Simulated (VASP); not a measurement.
# NdPd3 (Pm-3m) in VASP: single point with r2SCAN+U

Aim: the single point of NdPd3 with r2SCAN+U.

Everything below comes from runs of VASP 6.6.1. Logs are shortened: lines on timing, memory, paths and dates and some standing lists are left out, and cuts for length are marked.

**1. The cell of the first run**

Symmetry: Pm-3m, No. 221, cubic system. The conventional cell has a = 4.125 Å, b = 4.125 Å, c = 4.125 Å, α = 90.00°, β = 90.00°, γ = 90.00°. Nd (site symmetry m-3m) has 12 Pd at 2.92 Å within 3.8 Å. Within 3.8 Å of Pd (site symmetry 4/mmm) lie 4 Nd at 2.92 Å and 8 Pd at 2.92 Å. Within 3.8 Å of Pd (site symmetry 4/mmm) lie 4 Nd at 2.92 Å and 8 Pd at 2.92 Å.

**2. Single point, r2SCAN+U, collinear spin, antiferromagnetic start**

POSCAR reads:

```
NdPd3
1.0
    4.1250000000      0.0000000000      0.0000000000
    0.0000000000      8.2500000000      0.0000000000
    0.0000000000      4.1250000000      4.1250000000
Nd Pd
2 6
Direct
    0.0000000000      0.0000000000      0.0000000000
    0.0000000000      0.5000000000      0.0000000000
    0.0000000000      0.0000000000      0.5000000000
    0.0000000000      0.5000000000      0.5000000000
    0.5000000000      0.7500000000      0.5000000000
    0.5000000000      0.2500000000      0.5000000000
    0.5000000000      0.2500000000      0.0000000000
    0.5000000000      0.7500000000      0.0000000000
```

INCAR.step1 reads:

```
SYSTEM = NdPd3
  PREC = Accurate
  ENCUT = 520
  ISMEAR = -1
  SIGMA = 0.05
  LREAL = .FALSE.
  LASPH = .TRUE.
  NELM = 150
  ISPIN = 2
  MAGMOM = 3.1 -3.1 0 0 0 0 0 0
  LMAXMIX = 6
  LDAU = .TRUE.
  LDAUTYPE = 2
  LDAUL = 3 -1
  LDAUU = 2.4 0
  LDAUJ = 0 0
  NBANDS = 58
  GGA = PE
  ALGO = Normal
  EDIFF = 1E-4
  LWAVE = .TRUE.
  LCHARG = .FALSE.
  KPAR = 4
```

INCAR.step2 reads:

```
SYSTEM = NdPd3
  PREC = Accurate
  ENCUT = 520
  EDIFF = 1E-6
  ISMEAR = -1
  SIGMA = 0.05
  LREAL = .FALSE.
  LASPH = .TRUE.
  NELM = 150
  ALGO = Normal
  ISIF = 2
  LWAVE = .FALSE.
  LCHARG = .TRUE.
  ISPIN = 2
  MAGMOM = 3.1 -3.1 0 0 0 0 0 0
  LORBIT = 11
  LMAXMIX = 6
  LDAU = .TRUE.
  LDAUTYPE = 2
  LDAUL = 3 -1
  LDAUU = 2.4 0
  LDAUJ = 0 0
  LDAUPRINT = 1
  METAGGA = R2SCAN
  LMIXTAU = .TRUE.
  LVHAR = .TRUE.
  NBANDS = 58
  ISTART = 1
  KPAR = 4
```

KPOINTS reads:

```
Automatic mesh
0
G
  8 4 8
  0 0 0
```

Potentials or basis: VASP PAW PBE potentials, release 64 (Nd, Pd).

Started as:

```
cat potpaw_PBE.64/Nd/POTCAR potpaw_PBE.64/Pd/POTCAR > POTCAR
cp INCAR.step1 INCAR
mpirun -np 4 vasp_std > vasp.out
cp INCAR.step2 INCAR
mpirun -np 4 vasp_std > vasp.out
```

OUTCAR:

```text
SYSTEM = NdPd3
   PREC = Accurate
   ENCUT = 520
   EDIFF = 1E-6
   ISMEAR = -1
   LREAL = .FALSE.
   LASPH = .TRUE.
   NELM = 150
   ISIF = 2
   ISPIN = 2
   LORBIT = 11
   METAGGA = R2SCAN
   ISTART = 1

 ion  position               nearest neighbor table
   1  0.000  0.000  0.000-   3 2.92   5 2.92   7 2.92   8 2.92   3 2.92   4 2.92   6 2.92   4 2.92
                             5 2.92   7 2.92   8 2.92   6 2.92
   2  0.000  0.500  0.000-   4 2.92   6 2.92   7 2.92   8 2.92   3 2.92   4 2.92   5 2.92   3 2.92
                             6 2.92   7 2.92   8 2.92   5 2.92
   3  0.000  0.000  0.500-   1 2.92   5 2.92   6 2.92   8 2.92   1 2.92   2 2.92   7 2.92   2 2.92
                             5 2.92   6 2.92   8 2.92   7 2.92
   4  0.000  0.500  0.500-   2 2.92   5 2.92   6 2.92   7 2.92   1 2.92   2 2.92   8 2.92   1 2.92
                             5 2.92   6 2.92   7 2.92   8 2.92
   5  0.500  0.750  0.500-   2 2.92   3 2.92   4 2.92   8 2.92   1 2.92   7 2.92   8 2.92   7 2.92
                             2 2.92   3 2.92   4 2.92   1 2.92
   6  0.500  0.250  0.500-   1 2.92   3 2.92   4 2.92   7 2.92   2 2.92   7 2.92   8 2.92   8 2.92
                             1 2.92   3 2.92   4 2.92   2 2.92
   7  0.500  0.250  0.000-   1 2.92   2 2.92   3 2.92   6 2.92   4 2.92   5 2.92   6 2.92   5 2.92
                             1 2.92   2 2.92   3 2.92   4 2.92
   8  0.500  0.750  0.000-   1 2.92   2 2.92   4 2.92   5 2.92   3 2.92   5 2.92   6 2.92   6 2.92
                             1 2.92   2 2.92   4 2.92   3 2.92

  LATTYP: Found a simple tetragonal cell.
 ALAT       =     5.8336309448
 C/A-ratio  =     0.7071067812

  Lattice vectors:

 A1 = (   0.0000000000,   4.1250000000,  -4.1250000000)
 A2 = (   0.0000000000,   4.1250000000,   4.1250000000)
 A3 = (   4.1250000000,   0.0000000000,   0.0000000000)

Analysis of symmetry for initial positions (statically):
=====================================================================
 Subroutine PRICEL returns following result:

  LATTYP: Found a simple cubic cell.
 ALAT       =     4.1250000000
[... 12 lines left out ...]
 Subroutine GETGRP returns: Found 16 space group operations
 (whereof 16 operations were pure point group operations)
 out of a pool of 16 trial point group operations.

The static configuration has the point symmetry D_4h.

Analysis of symmetry for dynamics (positions and initial velocities):
=====================================================================
 Subroutine PRICEL returns following result:

  LATTYP: Found a simple cubic cell.
 ALAT       =     4.1250000000
[... 12 lines left out ...]
 Subroutine GETGRP returns: Found 16 space group operations
 (whereof 16 operations were pure point group operations)
 out of a pool of 16 trial point group operations.

The dynamic configuration has the point symmetry D_4h.

Analysis of structural, dynamic, and magnetic symmetry:
=====================================================================
 Subroutine PRICEL returns following result:

  LATTYP: Found a simple cubic cell.
 ALAT       =     4.1250000000
[... 12 lines left out ...]
 Subroutine GETGRP returns: Found 16 space group operations
 (whereof 16 operations were pure point group operations)
 out of a pool of 16 trial point group operations.

The overall configuration has the point symmetry D_4h.

[... 210 lines left out ...]

 occupancies and eigenvectors

  o =  0.0090  v =  0.0000 -0.0000  0.0000  0.0000  0.6124  0.0000 -0.7906  0.0000  0.0000  0.0000  0.0000  0.0000  0.0000  0.0000      0.0000  0.0000  0.0000  0.0000  0.0000  0.0000  0.0000  0.0000  0.0000  0.0000  0.0000  0.0000  0.0000  0.0000
  o =  0.0090  v =  0.0002  0.0000  0.0001 -1.0000  0.0000 -0.0011 -0.0000  0.0000  0.0000  0.0000  0.0000  0.0000  0.0000  0.0000      0.0000  0.0000  0.0000  0.0000  0.0000  0.0000  0.0000  0.0000  0.0000  0.0000  0.0000  0.0000  0.0000  0.0000
  o =  0.0090  v =  0.7899 -0.0000  0.6132  0.0002 -0.0000  0.0000  0.0000  0.0000  0.0000  0.0000  0.0000  0.0000  0.0000  0.0000      0.0000  0.0000  0.0000  0.0000  0.0000  0.0000  0.0000  0.0000  0.0000  0.0000  0.0000  0.0000  0.0000  0.0000
  o =  0.0112  v =  0.0000  0.0000 -0.0000  0.0000  0.7906 -0.0000  0.6124  0.0000  0.0000  0.0000  0.0000  0.0000  0.0000  0.0000      0.0000  0.0000  0.0000  0.0000  0.0000  0.0000  0.0000  0.0000  0.0000  0.0000  0.0000  0.0000  0.0000  0.0000
  o =  0.0112  v = -0.0008  0.0000  0.0010  0.0011 -0.0000 -1.0000 -0.0000  0.0000  0.0000  0.0000  0.0000  0.0000  0.0000  0.0000      0.0000  0.0000  0.0000  0.0000  0.0000  0.0000  0.0000  0.0000  0.0000  0.0000  0.0000  0.0000  0.0000  0.0000
  o =  0.0112  v = -0.6132 -0.0000  0.7899 -0.0000  0.0000  0.0013  0.0000  0.0000  0.0000  0.0000  0.0000  0.0000  0.0000  0.0000      0.0000  0.0000  0.0000  0.0000  0.0000  0.0000  0.0000  0.0000  0.0000  0.0000  0.0000  0.0000  0.0000  0.0000
  o =  0.0119  v =  0.0000 -1.0000 -0.0000 -0.0000  0.0000 -0.0000  0.0000  0.0000  0.0000  0.0000  0.0000  0.0000  0.0000  0.0000      0.0000  0.0000  0.0000  0.0000  0.0000  0.0000  0.0000  0.0000  0.0000  0.0000  0.0000  0.0000  0.0000  0.0000
  o =  0.0135  v =  0.0000  0.0000  0.0000  0.0000  0.0000  0.0000  0.0000  0.0000  1.0000  0.0000  0.0000  0.0000  0.0000 -0.0000      0.0000  0.0000  0.0000  0.0000  0.0000  0.0000  0.0000  0.0000  0.0000  0.0000  0.0000  0.0000  0.0000  0.0000
  o =  0.0146  v =  0.0000  0.0000  0.0000  0.0000  0.0000  0.0000  0.0000 -0.7908  0.0000 -0.6120 -0.0000  0.0000 -0.0000  0.0000      0.0000  0.0000  0.0000  0.0000  0.0000  0.0000  0.0000  0.0000  0.0000  0.0000  0.0000  0.0000  0.0000  0.0000
  o =  0.0146  v =  0.0000  0.0000  0.0000  0.0000  0.0000  0.0000  0.0000  0.0000  0.0000  0.0000 -1.0000 -0.0000  0.0004  0.0000      0.0000  0.0000  0.0000  0.0000  0.0000  0.0000  0.0000  0.0000  0.0000  0.0000  0.0000  0.0000  0.0000  0.0000
  o =  0.0146  v =  0.0000  0.0000  0.0000  0.0000  0.0000  0.0000  0.0000  0.0000  0.0000 -0.0000  0.0000 -0.6124 -0.0000  0.7906      0.0000  0.0000  0.0000  0.0000  0.0000  0.0000  0.0000  0.0000  0.0000  0.0000  0.0000  0.0000  0.0000  0.0000
  o =  0.9731  v =  0.0000  0.0000  0.0000  0.0000  0.0000  0.0000  0.0000  0.6120  0.0000 -0.7908 -0.0000  0.0000 -0.0000  0.0000      0.0000  0.0000  0.0000  0.0000  0.0000  0.0000  0.0000  0.0000  0.0000  0.0000  0.0000  0.0000  0.0000  0.0000
  o =  0.9731  v =  0.0000  0.0000  0.0000  0.0000  0.0000  0.0000  0.0000  0.0000 -0.0000 -0.0000  0.0004 -0.0000  1.0000 -0.0000      0.0000  0.0000  0.0000  0.0000  0.0000  0.0000  0.0000  0.0000  0.0000  0.0000  0.0000  0.0000  0.0000  0.0000
  o =  0.9731  v =  0.0000  0.0000  0.0000  0.0000  0.0000  0.0000  0.0000  0.0000  0.0000 -0.0000 -0.0000 -0.7906 -0.0000 -0.6124      0.0000  0.0000  0.0000  0.0000  0.0000  0.0000  0.0000  0.0000  0.0000  0.0000  0.0000  0.0000  0.0000  0.0000

 number of electron      88.0000019 magnetization       0.0000000

 Free energy of the ion-electron system (eV)
  ---------------------------------------------------
  ext. energy  EPLUGINS =         0.00000000
  ---------------------------------------------------
  free energy    TOTEN  =      -209.68760659 eV

  energy without entropy =     -209.66334101  energy(sigma->0) =     -209.67547380

 E-fermi :   8.3365     XC(G=0): -13.3123

 val. band max:        8.3207492631   @ k =   0.5000   0.5000   0.0000
 cond. band min:       8.3442587294   @ k =   0.2500   0.0000   0.2500
 fundamental gap:      0.0235094663
 Fermi energy:         8.3365233052

 spin component 1

 k-point     1 :       0.0000    0.0000    0.0000
  band No.  band energies     occupation
      1     -30.0336      1.00000
      2     -28.5506      1.00000
      3     -10.8089      1.00000
      4     -10.8044      1.00000
      5     -10.6964      1.00000
      6      -9.7497      1.00000
[... 2825 lines left out ...]
     55      11.3451      0.00000
     56      11.4742      0.00000

 [... further k-points ...]

 [bands above 56 left out]

------------------------ aborting loop because EDIFF is reached ----------------------------------------

  FORCE on cell =-STRESS in cart. coord.  units (eV):
  Direction    XX          YY          ZZ          XY          YZ          ZX
  --------------------------------------------------------------------------------------
  -------------------------------------------------------------------------------------
  Total        3.1360043      3.1299866      3.1299866      0.0000000      0.0000000      0.0000000
  in kB       35.7919516     35.7232696     35.7232696      0.0000000      0.0000000      0.0000000
  external PRESSURE =      35.7461636 kB  Pullay stress =       0.0000000 kB

 VOLUME and BASIS-vectors are now :
 -----------------------------------------------------------------------------
  energy-cutoff  :      520.00
  volume of cell :      140.38
      direct lattice vectors                 reciprocal lattice vectors
     4.125000000  0.000000000  0.000000000     0.242424242  0.000000000  0.000000000
     0.000000000  8.250000000  0.000000000     0.000000000  0.121212121 -0.121212121
     0.000000000  4.125000000  4.125000000     0.000000000  0.000000000  0.242424242

 POSITION                                       TOTAL-FORCE (eV/Angst)
 -----------------------------------------------------------------------------------
      0.00000      0.00000      0.00000        -0.000000      0.000000      0.000000
      0.00000      4.12500      0.00000        -0.000000      0.000000      0.000000
      0.00000      2.06250      2.06250        -0.000000     -0.000000     -0.000000
      0.00000      6.18750      2.06250        -0.000000      0.000000      0.000000
      2.06250      8.25000      2.06250        -0.000000     -0.000000      0.000000
      2.06250      4.12500      2.06250        -0.000000      0.000000      0.000000
      2.06250      2.06250      0.00000         0.000000     -0.000000     -0.000000
      2.06250      6.18750      0.00000         0.000000      0.000000      0.000000
 -----------------------------------------------------------------------------------
    total drift:                                0.000000     -0.000000      0.000000

  FREE ENERGIE OF THE ION-ELECTRON SYSTEM (eV)
  ---------------------------------------------------
  free  energy   TOTEN  =      -209.6876065873 eV

  energy  without entropy=     -209.6633410078  energy(sigma->0) =     -209.67547380

 total charge

# of ion       s       p       d       f       tot
--------------------------------------------------
    1        2.033   5.300   0.664   3.045  11.042
    2        2.033   5.300   0.664   3.045  11.042
    3        0.532   0.363   8.625   0.000   9.520
    4        0.532   0.363   8.625   0.000   9.520
    5        0.532   0.363   8.625   0.000   9.520
    6        0.532   0.363   8.625   0.000   9.520
    7        0.532   0.363   8.625   0.000   9.520
    8        0.532   0.363   8.625   0.000   9.520
--------------------------------------------------
tot          7.259  12.776  53.080   6.089  79.204

 magnetization (x)

# of ion       s       p       d       f       tot
--------------------------------------------------
    1       -0.017  -0.228   0.055   2.902   2.712
    2        0.017   0.228  -0.055  -2.902  -2.712
    3        0.000   0.000   0.000   0.000   0.000
    4        0.000   0.000   0.000   0.000   0.000
    5        0.000   0.000   0.000   0.000   0.000
    6        0.000   0.000   0.000   0.000   0.000
    7        0.000   0.000   0.000   0.000   0.000
    8        0.000   0.000   0.000   0.000   0.000
--------------------------------------------------
tot          0.000   0.000  -0.000   0.000  -0.000
```

Run time: 14 min. Hardware: 4 MPI ranks of AMD EPYC 9R45 (Zen 5), shared host; peak memory 0.77 GiB.

Results:

```yaml
Free_energy: -209.6876 eV
Pressure: 3.6 GPa
Band_gap_on_the_k_mesh: zero (filled and empty bands overlap)
Net_moment: 0.00 μB per cell
Site_moments: Nd +2.71, -2.71; Pd +0.00 μB
Valence_electrons_inside_the_program's_atomic_spheres: Nd 11.04; Pd 9.52
```

Eigenvalues of the final occupation matrices:
| site | spin | trace | eigenvalues |
| --- | --- | --- | --- |
| site 1 f | 1 | 2.98 | 0.01 0.01 0.01 0.01 0.97 0.97 0.97 |
| site 1 f | 2 | 0.07 | 0.01 0.01 0.01 0.01 0.01 0.01 0.01 |
| site 2 f | 1 | 0.07 | 0.01 0.01 0.01 0.01 0.01 0.01 0.01 |
| site 2 f | 2 | 2.98 | 0.01 0.01 0.01 0.01 0.97 0.97 0.97 |

Caveat: the magnetic or orbital state may not be the lowest; the PAW data sets were made with another functional, which shifts forces and pressure a little; spin-orbit coupling is left out, which moves the levels of the heavy elements.
